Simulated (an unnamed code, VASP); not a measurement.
# TiS2 in two plane-wave programs, part 2 of 2

One calculation is typed for both programs; each brings its own data sets. How far apart do they land? The cell is taken from a series of runs on this material, whose earlier steps may have relaxed, scaled, displaced or heated it; both programs get it as it stands.

VASP 6.6.1 and the unnamed code.

So far: Starting point; the unnamed code: relaxation of cell and atoms, LDA; VASP: relaxation of cell and atoms, LDA; Comparison.

## Step 5: unnamed code: zone-centre phonons, LDA

Level of this step: the unnamed code beside VASP: Kohn-Sham DFT, plane waves, LDA (unnamed code).

Second derivatives magnify differences that forces hide, and they need a tight electronic threshold.

The cell is taken from a series of runs on this material, whose earlier steps may have relaxed, scaled, displaced or heated it; both programs get it as it stands.

Input file input.yaml:

```yaml
crystal:
  lattice:
    - [3.3152268022, 0.0, 0.0]
    - [-1.6576134011, 2.87107063, 0.0]
    - [0.0, 0.0, 5.4464344345]
  atoms:
    - { symbol: Ti, position: [0.0, 0.0, 0.0] }
    - { symbol: S, position: [0.3333333333, 0.6666666667, 0.2608942007] }
    - { symbol: S, position: [0.6666666667, 0.3333333333, 0.7391057993] }
kpoints:
  mp_grid: { grid: [15, 15, 8] }
hamiltonian:
  xc: lda
scf:
  occupations: { method: methfessel_paxton, width: 0.15 }
output:
  eigenvalues: true
phonons:
  method: dfpt
```

Started as:

```console
$ dft run input.yaml --threads 4 --pin off --max-ram 7168MiB --backend cpu --events-out ev --progress --plain --runs-dir out
```

Numbers of over 12 decimals in the logs are rounded to 6 here.

What it wrote:

```text
[...]
Crystal: 3 atoms, lattice volume = 51.841 Å³
Basis set: ecut = 420 eV, 1039 PW (Γ), exchange–correlation on 48×48×80 points (8 copies of the dense FFT grid, shifted against one another)
Bands: 16, of which v1, the nominal top of the filled ones, is band 12 counted from 1 (11 counted from 0)
Symmetry: 12 space group operations
k-points: 488 of 1800 (irreducible under 2 space group operations, time reversal used)
[...]
ASR residual: 1.561e-5 → 0.000e0 eV/Å²; symmetrization residual: 2.415e-6 eV/Å²
  ASR residual per site (eV/Å²): 9.81e-6 1.56e-5 1.56e-5
  Γ frequencies (cm⁻¹): 0.00 0.00 0.00 197.01 197.01 248.13 248.13 342.92 386.48
  non-analytic LO–TO correction: not included (Born effective charges unavailable; polar crystals: no LO–TO splitting at Γ)
[key lines of the parts left out:]
SCF converged after 9 iterations
Free energy (F): -4193.494275 eV
Fermi energy:    8.967732 eV
```

The job ended after 45 s (4 threads of Arm Neoverse V1, shared host; peak memory 1.5 GiB).

## Step 6: VASP: zone-centre phonons, LDA

The same cell, functional (in two slightly different forms), mesh and smearing now go to VASP, with its own data sets.

Input file INCAR:

```
SYSTEM = TiS2
PREC = Accurate
ENCUT = 500
EDIFF = 1E-08
NELM = 120
ISMEAR = 1
SIGMA = 0.15
LREAL = .FALSE.
ALGO = Normal
GGA = CA
NBANDS = 18
LASPH = .TRUE.
LORBIT = 11
LWAVE = .FALSE.
LCHARG = .FALSE.
ISIF = 2
IBRION = 8
GGA_COMPAT = .FALSE.
KPAR = 2
```

Input file POSCAR:

```
TiS2
1.0
    3.3152268022      0.0000000000      0.0000000000
   -1.6576134011      2.8710706300      0.0000000000
    0.0000000000      0.0000000000      5.4464344345
Ti S
1 2
Direct
    0.0000000000      0.0000000000      0.0000000000
    0.3333333333      0.6666666667      0.2608942007
    0.6666666667      0.3333333333      0.7391057993
```

Input file KPOINTS:

```
Automatic mesh
0
Gamma
15 15 8
0 0 0
```

Potentials, in the order of the species: Ti_sv and S (LDA family, release 64).

Started as:

```console
$ mpirun -np 2 vasp_std
```

What it wrote:

```text
[... set-up lines as in an earlier step ...]
 entering main loop
       N       E                     dE             d eps       ncg     rms          rms(c)
DAV:   1     0.204166657462E+03    0.20417E+03   -0.11594E+04  6920   0.132E+03
DAV:   2    -0.477885030115E+01   -0.20895E+03   -0.20328E+03  7264   0.350E+02
DAV:   3    -0.246091692822E+02   -0.19830E+02   -0.19303E+02  9924   0.101E+02
DAV:   4    -0.253373926143E+02   -0.72822E+00   -0.72714E+00  9080   0.182E+01
[...]
DAV:  15    -0.220286997729E+02    0.67644E-07   -0.17515E-06  9826   0.898E-03    0.725E-03
DAV:  16    -0.220286995970E+02    0.17590E-06   -0.52080E-07  8376   0.375E-03    0.939E-04
DAV:  17    -0.220286995931E+02    0.38444E-08   -0.75476E-08  8840   0.147E-03
   1 F= -.22028700E+02 E0= -.22029053E+02  d E =0.105912E-02
 Linear response reoptimize wavefunctions to high precision
DAV:   1    -0.220286995963E+02   -0.31723E-08   -0.15516E-08  8314   0.897E-04
DAV:   2    -0.220286995964E+02   -0.33197E-10   -0.34884E-10  4230   0.173E-04
 Linear response DOF=           4
 Linear response progress:
[...]
RMM:  16    -0.980248952368E-01   -0.13707E-07    0.65861E-08 86516   0.139E-04    0.685E-07
RMM:  17    -0.980248926608E-01    0.25760E-08   -0.12729E-07 85838   0.127E-04    0.573E-07
RMM:  18    -0.980248948394E-01   -0.21786E-08    0.74131E-08 82990   0.120E-04    0.521E-07
 first order change of Fermi-energy   0.45126E-04
 force on displaced ion       2 direction 1 :  -4.624   0.001   0.000
 Linear response progress:
  Degree of freedom:   4/  4
       N       E                     dE             d eps       ncg     rms          rms(c)
RMM:   1    -0.144452449769E+00   -0.14445E+00   -0.17053E-01 17028   0.211E+00
RMM:   2    -0.124642448359E+00    0.19810E-01   -0.94558E-03 13787   0.620E-01    0.181E-01
RMM:   3    -0.125081964192E+00   -0.43952E-03   -0.13427E-03 13115   0.256E-01    0.127E-01
RMM:   4    -0.125192915199E+00   -0.11095E-03   -0.73406E-04 14033   0.188E-01    0.688E-02
[...]
RMM:  41    -0.125488398176E+00   -0.78682E-10   -0.21169E-07 10938   0.113E-04    0.122E-07
RMM:  42    -0.125488399295E+00   -0.11192E-08   -0.17956E-07 10885   0.113E-04    0.395E-07
RMM:  43    -0.125488398128E+00    0.11668E-08   -0.17222E-07 10861   0.113E-04    0.981E-08
 first order change of Fermi-energy   0.28022E-01
 force on displaced ion       2 direction 3 :  -0.000   0.000 -10.728
 Linear response finished
```

Parts of OUTCAR (step 6):

```text
  Total        0.0070987      0.0070987      0.0304293      0.0000000      0.0000000      0.0000000
  in kB        0.2193911      0.2193911      0.9404450      0.0000000      0.0000000      0.0000000
  external PRESSURE =       0.4597424 kB  Pullay stress =       0.0000000 kB

 POSITION                                       TOTAL-FORCE (eV/Angst)
 -----------------------------------------------------------------------------------
      0.00000      0.00000      0.00000         0.000000      0.000000      0.000000
     -0.00000      1.91405      1.42094         0.000000     -0.000000      0.016517
      1.65761      0.95702      4.02549        -0.000000      0.000000     -0.016517
 -----------------------------------------------------------------------------------
    total drift:                               -0.000000     -0.000000     -0.000000

[... 1 part as in an earlier step ...]

[... 1 further part left out ...]
```

## Step 7: Side by side

The two programs side by side:

```csv
quantity,unnamed code,VASP,difference
optical mode 1 to 2 (cm⁻¹),197.0,198.9,-0.95 %
optical mode 3 to 4 (cm⁻¹),248.1,248.3,-0.08 %
optical mode 5 (cm⁻¹),342.9,342.9,+0.00 %
optical mode 6 (cm⁻¹),386.5,388.8,-0.60 %
```

Modes are paired by rising frequency, not by their patterns, so a pair may set unlike modes beside each other; they are those without the splitting of longitudinal modes.

## Step 8: Results

| Property | Result |
| --- | --- |
| difference in edge c after relaxation, in the typed setting (relaxation of cell and atoms, LDA) | -0.035 % |
| r.m.s. difference of the optical zone-centre modes, each program's sorted by frequency (zone-centre phonons, LDA) | 1.5 cm⁻¹ |
| difference in optical mode 1 to 2 (zone-centre phonons, LDA) | -0.9 % |

In words: The difference in edge c after relaxation, in the typed setting is -0.035 % (relaxation of cell and atoms, LDA), within the 1.2 % picked in this series as the mark of a large difference, as far as the stopping tolerances let one tell. Among the rows given in per cent, the largest difference of the zone-centre phonons, LDA pair is in optical mode 1 to 2, -0.9 %. Such differences can come from data sets, numerical settings and the points named under the comparisons, not from the functional's error against experiment.

[Lines on the potential files, build, host, timing and source positions are cut from VASP's logs without a mark.]

[Logs are printed without paths, hosts, clocks, repeated set-up lines and the standing remarks that a program may print on its own settings, such as how far it seeks lower states.]

[Hosts, paths, dates, database ids (printed as entryN), source tags and the programs' standing remarks are cut or masked in the printed files.]

[VASP runs that did not converge can be left out without a line of their own.]
